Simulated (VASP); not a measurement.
## A VASP study of Ruthenium (PBE + D3(BJ)): structure first, properties next

Aim: relax Ruthenium with PBE + D3(BJ), compute its properties on that cell and hold them against experiment. The steps: relaxing cell and atoms (PBE + D3(BJ)), second relaxation, density, ELF and potential (PBE + D3(BJ)), band structure (PBE + D3(BJ)), density of states (PBE + D3(BJ)), vibrations at Γ (PBE + D3(BJ)) and electric field gradients (PBE + D3(BJ)). The start is a cell from a database of measured crystal structures.

Main program and level: VASP 6.6.1; PBE with D3(BJ); plane waves and PAW (Ru_pv).

Experimental background.

For Ru, hexagonal close-packed (bulk Ru, literature reference value), “A solution for 4-propylguaiacol hydrodeoxygenation without ring saturation” (2024, pmc:11283461) quotes earlier work: lattice constant a (a = b of bulk hcp Ru, quoted experimental value) 2.706 Å [Quoted literature experimental value in the paper's computational methods; no source or …].

**1. Starting point**

Before any relaxation, the start is as follows. The structure is hexagonal, space group P6_3/mmc (No. 194). Conventional cell: a = 2.706 Å, b = 2.706 Å, c = 4.282 Å, α = 90.00°, β = 90.00°, γ = 120.00°. Nearest to Ru lie 12 Ru at 2.65 to 2.71 Å.

**2. Relaxing cell and atoms (PBE + D3(BJ))**

The start need not lie at this functional's minimum. ISIF = 3 frees volume, shape and positions, and EDIFFG sets the threshold on forces and stress at which the search stops. PBE, the usual starting point, adds the gradient of the density. A dispersion term adds the long-range attraction that semilocal functionals lack. D3 with Becke-Johnson damping keeps a finite attraction at short range.

INCAR

```
SYSTEM = Ru
PREC = Accurate
ENCUT = 400
EDIFF = 1E-06
NELM = 100
ISMEAR = 1
SIGMA = 0.2
LREAL = .FALSE.
ALGO = Normal
GGA = PE
IVDW = 12
NBANDS = 20
LASPH = .TRUE.
LORBIT = 11
LWAVE = .FALSE.
LCHARG = .FALSE.
KPAR = 2
IBRION = 2
NSW = 60
ISIF = 3
EDIFFG = -0.01
```

POSCAR

```
Ru
1.0
    2.7058000000      0.0000000000      0.0000000000
   -1.3529000000      2.3432915376      0.0000000000
    0.0000000000      0.0000000000      4.2819000000
Ru
2
Direct
    0.3333333333      0.6666666667      0.2500000000
    0.6666666667      0.3333333333      0.7500000000
```

KPOINTS

```
Automatic mesh
0
Gamma
11 11 6
0 0 0
```

Potentials, in the order of the species: Ru_pv (PBE family, release 64).

Launch:

```console
$ mpirun -np 2 vasp_std
```

Log:

```text
[banner, memory and clock lines left out]
running    2 mpi-ranks, on    1 nodes
 distrk:  each k-point on    1 cores,    2 groups
 distr:  one band on    1 cores,    1 groups

 POSCAR found type information on POSCAR Ru
 POSCAR found :  1 types and       2 ions
 LDA part: xc-table for (Slater+PW92), standard interpolation
 POSCAR, INCAR and KPOINTS ok, starting setup
 FFT: planning ... GRIDC
 FFT: planning ... GRID_SOFT
 FFT: planning ... GRID
 WAVECAR not read
 entering main loop
       N       E                     dE             d eps       ncg     rms          rms(c)
DAV:   1     0.244185456649E+03    0.24419E+03   -0.15458E+04  2608   0.129E+03
DAV:   2    -0.148116197382E+02   -0.25900E+03   -0.25127E+03  2640   0.411E+02
DAV:   3    -0.197517725050E+02   -0.49402E+01   -0.49101E+01  2924   0.635E+01
DAV:   4    -0.197925891230E+02   -0.40817E-01   -0.40774E-01  3280   0.545E+00
DAV:   5    -0.197931918330E+02   -0.60271E-03   -0.60096E-03  2908   0.552E-01    0.177E+01
DAV:   6    -0.185368431681E+02    0.12563E+01   -0.29124E+00  2936   0.172E+01    0.479E+00
DAV:   7    -0.184562509181E+02    0.80592E-01   -0.42058E-01  2948   0.505E+00    0.109E+00
DAV:   8    -0.184503033397E+02    0.59476E-02   -0.25292E-02  2872   0.107E+00    0.343E-01
DAV:   9    -0.184496795819E+02    0.62376E-03   -0.20675E-03  2888   0.499E-01    0.368E-02
DAV:  10    -0.184496695272E+02    0.10055E-04   -0.15645E-04  2880   0.126E-01    0.295E-02
DAV:  11    -0.184496661283E+02    0.33989E-05   -0.10857E-05  2960   0.311E-02    0.150E-03
DAV:  12    -0.184496659424E+02    0.18590E-06   -0.10926E-07  1772   0.310E-03
   1 F= -.19698058E+02 E0= -.19697110E+02  d E =-.196981E+02
 curvature:   0.00 expect dE= 0.000E+00 dE for cont linesearch  0.000E+00
 trial: gam= 0.00000 g(F)=  0.132E-47 g(S)=  0.362E-01 ort = 0.000E+00 (trialstep = 0.100E+01)
 search vector abs. value=  0.362E-01
 bond charge predicted
       N       E                     dE             d eps       ncg     rms          rms(c)
DAV:   1    -0.194976273760E+02   -0.10480E+01   -0.25027E+01  2640   0.552E+01    0.110E+01
DAV:   2    -0.183666124963E+02    0.11310E+01   -0.30905E+00  2572   0.174E+01    0.159E+00
DAV:   3    -0.183275462975E+02    0.39066E-01   -0.21073E-01  2800   0.407E+00    0.129E+00
DAV:   4    -0.183377886455E+02   -0.10242E-01   -0.12555E-02  2796   0.724E-01    0.414E-01
DAV:   5    -0.183395483995E+02   -0.17598E-02   -0.12948E-03  3056   0.258E-01    0.666E-02
DAV:   6    -0.183394913247E+02    0.57075E-04   -0.43296E-05  2748   0.677E-02    0.599E-03
DAV:   7    -0.183394912181E+02    0.10658E-06   -0.29456E-06  2852   0.169E-02
   2 F= -.19656727E+02 E0= -.19655945E+02  d E =0.413310E-01
[...]
3 F= -.19702488E+02 E0= -.19701572E+02  d E =-.442937E-02
[...]
4 F= -.19702487E+02 E0= -.19701571E+02  d E =-.442849E-02
 curvature:  -0.11 expect dE=-0.388E-05 dE for cont linesearch -0.336E-07
 ZBRENT: accuracy reached
 trial: gam= 0.00384 g(F)=  0.660E-49 g(S)=  0.347E-04 ort =-0.104E-03 (trialstep = 0.849E+00)
 search vector abs. value=  0.344E-04
 bond charge predicted
       N       E                     dE             d eps       ncg     rms          rms(c)
DAV:   1    -0.184378357608E+02   -0.15469E-03   -0.75339E-03  2632   0.684E-01    0.899E-02
DAV:   2    -0.184376632225E+02    0.17254E-03   -0.23856E-04  2640   0.130E-01    0.342E-02
DAV:   3    -0.184376311548E+02    0.32068E-04   -0.85985E-05  2776   0.621E-02    0.852E-03
DAV:   4    -0.184376314677E+02   -0.31296E-06   -0.25095E-06  2388   0.180E-02
   5 F= -.19702494E+02 E0= -.19701591E+02  d E =-.711185E-05
 trial-energy change:   -0.000007  1 .order   -0.000008   -0.000029    0.000014
 step:   0.5720(harm=  0.5720)  dis= 0.00000  next Energy=   -19.702497 (dE=-0.980E-05)
 reached required accuracy - stopping structural energy minimisation
```

The job ended after 34 s (2 MPI ranks of Intel Xeon Platinum 8488C (Sapphire Rapids), shared host; peak memory 0.3 GiB).

The logs omit lines about the potential files and the build; timing stands in the text.

Parts of OUTCAR (step 2):

```text
ion  position               nearest neighbor table
   1  0.333  0.667  0.250-   2 2.65   2 2.65   2 2.65   2 2.65   2 2.65   2 2.65
   2  0.667  0.333  0.750-   1 2.65   1 2.65   1 2.65   1 2.65   1 2.65   1 2.65

  LATTYP: Found a hexagonal cell.
 ALAT       =     2.7058000000
 C/A-ratio  =     1.5824894671

 Subroutine GETGRP returns: Found 24 space group operations
 (whereof 12 operations were pure point group operations)

The static configuration has the point symmetry D_3d.
 The point group associated with its full space group is D_6h.

 Found     64 irreducible k-points:

   k-points           NKPTS =     64   k-points in BZ     NKDIM =     64   number of bands    NBANDS=     20

   dimension x,y,z NGX =    18 NGY =   18 NGZ =   28
   dimension x,y,z NGXF=    36 NGYF=   36 NGZF=   56

   ENCUT  =  400.0 eV  29.40 Ry    5.42 a.u.   4.41  4.41  6.98*2*pi/ulx,y,z

   NELECT =      28.0000    total number of electrons

 k-points in reciprocal lattice and weights: Automatic mesh
   0.00000000  0.00000000  0.00000000       0.001
   0.09090909  0.00000000  0.00000000       0.008
   0.18181818  0.00000000  0.00000000       0.008
   0.27272727  0.00000000  0.00000000       0.008
   0.36363636  0.00000000  0.00000000       0.008
   0.45454545  0.00000000  0.00000000       0.008
   0.09090909  0.09090909  0.00000000       0.008
   0.18181818  0.09090909  0.00000000       0.017
   0.27272727  0.09090909  0.00000000       0.017
[...]
0.27272727  0.27272727  0.50000000       0.008
   0.36363636  0.27272727  0.50000000       0.008

 Edisp (eV)   -1.26481

 average (electrostatic) potential at core
       1 -66.9855       2 -66.9855

 E-fermi :  12.9987

 k-point     1 :       0.0000    0.0000    0.0000
  band No.  band energies     occupation
    ...
     11      10.6003      2.00000
     12      11.1245      2.00000
     13      11.1245      2.00000
     14      11.6678      2.00000
     15      11.6678      2.00000
     16      14.2817     -0.00000
     17      14.2817     -0.00000
     18      14.3726     -0.00000
     19      23.4466      0.00000
     20      23.4925      0.00000

 k-point     2 :       0.0909    0.0000    0.0000
  band No.  band energies     occupation
    ...
     12      11.0570      2.00000
     13      11.3282      2.00000
     14      11.3568      2.00000
     15      11.4816      2.00000
     16      12.6302      2.02570
     17      14.3962     -0.00000
     18      16.4760     -0.00000
     19      23.4271      0.00000
     20      23.4928      0.00000

 k-point     3 :       0.1818    0.0000    0.0000
  band No.  band energies     occupation
    ...
     12      11.0560      2.00000
     13      11.4057      2.00000
     14      11.6861      2.00000
     15      11.8437      2.00000
     16      12.0176      2.00000
     17      14.6286     -0.00000
     18      18.8017      0.00000
     19      23.3105      0.00000
     20      23.4930      0.00000

 Edisp (eV)   -1.26486

  Total       0.00920     0.00920    -0.01299    -0.00000     0.00000    -0.00000
  in kB       0.54956     0.54956    -0.77645    -0.00000     0.00000    -0.00000
  external pressure =        0.11 kB  Pullay stress =        0.00 kB

  energy-cutoff  :      400.00
  volume of cell :       26.81
      direct lattice vectors                 reciprocal lattice vectors
     2.693635932 -0.000000000 -0.000000000     0.371245419  0.214338643  0.000000000
    -1.346817966  2.332757146  0.000000000     0.000000000  0.428677285  0.000000000
     0.000000000 -0.000000000  4.266616242     0.000000000 -0.000000000  0.234377770

 POSITION                                       TOTAL-FORCE (eV/Angst)
 -----------------------------------------------------------------------------------
     -0.00000      1.55517      1.06665         0.000000      0.000000      0.000000
      1.34682      0.77759      3.19996        -0.000000     -0.000000     -0.000000
 -----------------------------------------------------------------------------------
    total drift:                               -0.000000      0.000000     -0.000000

  FREE ENERGIE OF THE ION-ELECTRON SYSTEM (eV)
  ---------------------------------------------------
  free  energy   TOTEN  =       -19.7024939231 eV

  energy  without entropy=      -19.6997842871  energy(sigma->0) =      -19.70159071

 reached required accuracy - stopping structural energy minimisation

 total charge
# of ion       s       p       d       tot
------------------------------------------
    1        0.411   6.322   5.966  12.699
    2        0.411   6.322   5.966  12.699
--------------------------------------------------
tot          0.822  12.643  11.932  25.397

[... 3 further parts left out ...]
```

CONTCAR:

```
Ru
   1.00000000000000
     2.6936359323356545   -0.0000000000000000   -0.0000000000000000
    -1.3468179661678272    2.3327571459887837    0.0000000000000000
     0.0000000000000000   -0.0000000000000000    4.2666162415074380
  Ru
     2
Direct
     0.3333333332999970    0.6666666667000030    0.2500000000000000
     0.6666666667000030    0.3333333332999970    0.7500000000000000
```

The k-mesh is coarse for a metal. Dispersion corrections of this kind ignore metallic screening and tend to overbind metals. The run keeps the 24 symmetry operations of its start, so it cannot find a distortion of lower symmetry.

The steps of the relaxation:

```tsv
step	energy less that of the first step (eV)	largest force (eV/Å)	pressure (GPa)	volume (Å³)
1	0.0000	0.0000	-4.17	27.15
2	0.0413	0.0000	14.84	25.78
3	-0.0044	0.0000	-0.07	26.82
4	-0.0044	0.0000	0.01	26.81
5	-0.0044	0.0000	0.01	26.81
```

```tsv
conventional cell, symmetrised	before	after	change
a (Å)	2.706	2.694	-0.4 %
b (Å)	2.706	2.694	-0.4 %
c (Å)	4.282	4.267	-0.4 %
volume (Å³/atom)	13.57	13.40	-1.3 %
```

The relaxed structure:

```
Ru
1.0
     2.69364    0.00000    0.00000
    -1.34682    2.33276    0.00000
     0.00000    0.00000    4.26662
Ru
2
Cartesian
  0.0000 1.5552 1.0667
  1.3468 0.7776 3.2000
```

This step gave:

```yaml
electrons: 28
bands: 20
irreducible_k_points: 64
symmetry_operations: 24
free_energy_toten: -19.70 eV
energy_at_zero_smearing: -19.70 eV
fermi_energy: 13.00 eV
pressure: 0.01076 GPa
metallic: yes
scf_cycles_over_all_ionic_steps: 33
```

It ends with forces that vanish by symmetry and a pressure of 0.01 GPa. The volume lies -1.3 % from that of the database's start, which holds the thermal and zero-point expansion of its experiment.

**3. Second relaxation**

The basis stayed that of the start cell while the cell moved. A rerun from the cell reached resets it; the error of the finite cutoff stays.

INCAR is that of step 2.

POSCAR

```
Ru
1.0
    2.6936359323      0.0000000000      0.0000000000
   -1.3468179662      2.3327571460      0.0000000000
    0.0000000000      0.0000000000      4.2666162415
Ru
2
Direct
    0.3333333333      0.6666666667      0.2500000000
    0.6666666667      0.3333333333      0.7500000000
```

KPOINTS is that of step 2.

Launch:

```console
$ mpirun -np 2 vasp_std
```

Log:

```text
[... set-up lines as in an earlier step ...]
 entering main loop
       N       E                     dE             d eps       ncg     rms          rms(c)
DAV:   1     0.246543560473E+03    0.24654E+03   -0.15592E+04  2584   0.130E+03
DAV:   2    -0.146878411372E+02   -0.26123E+03   -0.25398E+03  2644   0.414E+02
DAV:   3    -0.197224087240E+02   -0.50346E+01   -0.49899E+01  2924   0.641E+01
DAV:   4    -0.197639190386E+02   -0.41510E-01   -0.41486E-01  3280   0.551E+00
DAV:   5    -0.197645999884E+02   -0.68095E-03   -0.67833E-03  2936   0.585E-01    0.183E+01
DAV:   6    -0.185253976266E+02    0.12392E+01   -0.28363E+00  2904   0.170E+01    0.509E+00
DAV:   7    -0.184423187251E+02    0.83079E-01   -0.44316E-01  2960   0.521E+00    0.113E+00
DAV:   8    -0.184362117459E+02    0.61070E-02   -0.25584E-02  2832   0.110E+00    0.353E-01
DAV:   9    -0.184355853257E+02    0.62642E-03   -0.21164E-03  2928   0.505E-01    0.388E-02
DAV:  10    -0.184355753153E+02    0.10010E-04   -0.19535E-04  2888   0.141E-01    0.352E-02
DAV:  11    -0.184355696190E+02    0.56963E-05   -0.19355E-05  2928   0.420E-02    0.151E-03
DAV:  12    -0.184355695921E+02    0.26905E-07   -0.17109E-07  1768   0.386E-03
   1 F= -.19700432E+02 E0= -.19699529E+02  d E =-.197004E+02
 curvature:   0.00 expect dE= 0.000E+00 dE for cont linesearch  0.000E+00
 trial: gam= 0.00000 g(F)=  0.677E-48 g(S)=  0.184E-04 ort = 0.000E+00 (trialstep = 0.100E+01)
 search vector abs. value=  0.184E-04
 bond charge predicted
       N       E                     dE             d eps       ncg     rms          rms(c)
DAV:   1    -0.184350184951E+02    0.55112E-03   -0.75866E-03  2624   0.824E-01    0.129E-01
DAV:   2    -0.184347613634E+02    0.25713E-03   -0.58562E-04  2764   0.235E-01    0.313E-02
DAV:   3    -0.184347424484E+02    0.18915E-04   -0.58397E-05  2812   0.619E-02    0.133E-02
DAV:   4    -0.184347446997E+02   -0.22514E-05   -0.46450E-06  2988   0.173E-02    0.384E-03
DAV:   5    -0.184347453424E+02   -0.64267E-06   -0.42368E-07  1616   0.596E-03
   2 F= -.19700425E+02 E0= -.19699515E+02  d E =0.728279E-05
 trial-energy change:    0.000007  1 .order    0.000009   -0.000018    0.000037
 step:   0.3350(harm=  0.3350)  dis= 0.00000  next Energy=   -19.700435 (dE=-0.308E-05)
 bond charge predicted
       N       E                     dE             d eps       ncg     rms          rms(c)
DAV:   1    -0.184354211394E+02   -0.67644E-03   -0.33402E-03  2616   0.547E-01    0.853E-02
DAV:   2    -0.184353104123E+02    0.11073E-03   -0.25921E-04  2688   0.156E-01    0.208E-02
DAV:   3    -0.184353004977E+02    0.99146E-05   -0.25644E-05  2700   0.409E-02    0.887E-03
DAV:   4    -0.184352992703E+02    0.12274E-05   -0.19790E-06  2032   0.115E-02    0.252E-03
DAV:   5    -0.184352990959E+02    0.17442E-06   -0.31333E-07  1488   0.526E-03
   3 F= -.19700435E+02 E0= -.19699529E+02  d E =-.302423E-05
 curvature:  -0.17 expect dE=-0.294E-06 dE for cont linesearch -0.102E-06
 trial: gam=-0.08696 g(F)=  0.701E-47 g(S)=  0.175E-05 ort = 0.335E-05 (trialstep = 0.867E+00)
 search vector abs. value=  0.131E-05
 reached required accuracy - stopping structural energy minimisation
```

Wall time 21 s (2 MPI ranks); peak memory 0.29 GiB.

From OUTCAR (step 3):

```text
  LATTYP: Found a hexagonal cell.
 ALAT       =     2.6936359323
 C/A-ratio  =     1.5839617338

 Found     64 irreducible k-points:

   ENCUT  =  400.0 eV  29.40 Ry    5.42 a.u.   4.39  4.39  6.96*2*pi/ulx,y,z

   NELECT =      28.0000    total number of electrons

 Edisp (eV)   -1.26568

 E-fermi :  13.0028

 k-point     1 :       0.0000    0.0000    0.0000
  band No.  band energies     occupation
    ...
     11      10.6057      2.00000
     12      11.1283      2.00000
     13      11.1283      2.00000
     14      11.6697      2.00000
     15      11.6697      2.00000
     16      14.2861     -0.00000
     17      14.2861     -0.00000
     18      14.3794     -0.00000
     19      23.4525      0.00000
     20      23.4979      0.00000

 k-point     2 :       0.0909   -0.0000    0.0000
  band No.  band energies     occupation
    ...
     12      11.0615      2.00000
     13      11.3301      2.00000
     14      11.3605      2.00000
     15      11.4832      2.00000
     16      12.6351      2.02601
     17      14.4006     -0.00000
     18      16.4821     -0.00000
     19      23.4331      0.00000
     20      23.4976      0.00000

 Edisp (eV)   -1.26514

  Total       0.00503     0.00503    -0.00469    -0.00000     0.00000     0.00000
  in kB       0.30093     0.30093    -0.28022    -0.00000     0.00000     0.00000
  external pressure =        0.11 kB  Pullay stress =        0.00 kB

  energy-cutoff  :      400.00
  volume of cell :       26.80
      direct lattice vectors                 reciprocal lattice vectors
     2.693656868 -0.000000000 -0.000000000     0.371242533  0.214336977  0.000000000
    -1.346828434  2.332775277  0.000000000     0.000000000  0.428673953  0.000000000
     0.000000000  0.000000000  4.265665121     0.000000000  0.000000000  0.234430029

 POSITION                                       TOTAL-FORCE (eV/Angst)
 -----------------------------------------------------------------------------------
     -0.00000      1.55518      1.06642         0.000000      0.000000      0.000000
      1.34683      0.77759      3.19925        -0.000000     -0.000000      0.000000
 -----------------------------------------------------------------------------------
    total drift:                               -0.000000      0.000000     -0.000000

  FREE ENERGIE OF THE ION-ELECTRON SYSTEM (eV)
  ---------------------------------------------------
  free  energy   TOTEN  =       -19.7004350717 eV

  energy  without entropy=      -19.6977181878  energy(sigma->0) =      -19.69952944

 total charge
# of ion       s       p       d       tot
------------------------------------------
    1        0.411   6.322   5.966  12.699
    2        0.411   6.322   5.966  12.699
--------------------------------------------------
tot          0.822  12.644  11.933  25.398

[... 5 parts as in an earlier step ...]

[... 7 further parts left out ...]
```

CONTCAR:

```
Ru
   1.00000000000000
     2.6936568682816655   -0.0000000000000005   -0.0000000000000000
    -1.3468284341908336    2.3327752770919781    0.0000000000000000
     0.0000000000000000    0.0000000000000000    4.2656651213571850
  Ru
     2
Direct
     0.3333333332999970    0.6666666667000030    0.2500000000000000
     0.6666666667000030    0.3333333332999970    0.7500000000000000
```

Little changed from the start: no atom moved by 0.005 Å and no cell edge by 0.1 %.

This step gave:

| Item | Value |
| --- | --- |
| pressure | 0.01072 GPa |
| SCF cycles over all ionic steps | 22 |

It ends with forces that vanish by symmetry and a pressure of 0.01 GPa. The volume moved by only 0.02 %, so the volume is settled.

(Part 1 of 4 ends here.)

[Lines on the potential files, build, host, timing and source positions are cut from VASP's logs without a mark.]

[Logs are printed without paths, hosts, clocks, repeated set-up lines and the standing remarks that a program may print on its own settings, such as how far it seeks lower states.]

[Hosts, paths, dates, database ids (printed as entryN), source tags and the programs' standing remarks are cut or masked in the printed files.]

[A measured line is paired with the nearest computed mode of its activity, which favours agreement.]

[In band tables of VASP the shares of atoms and orbitals are scaled to a sum of 1 inside the atoms' spheres.]
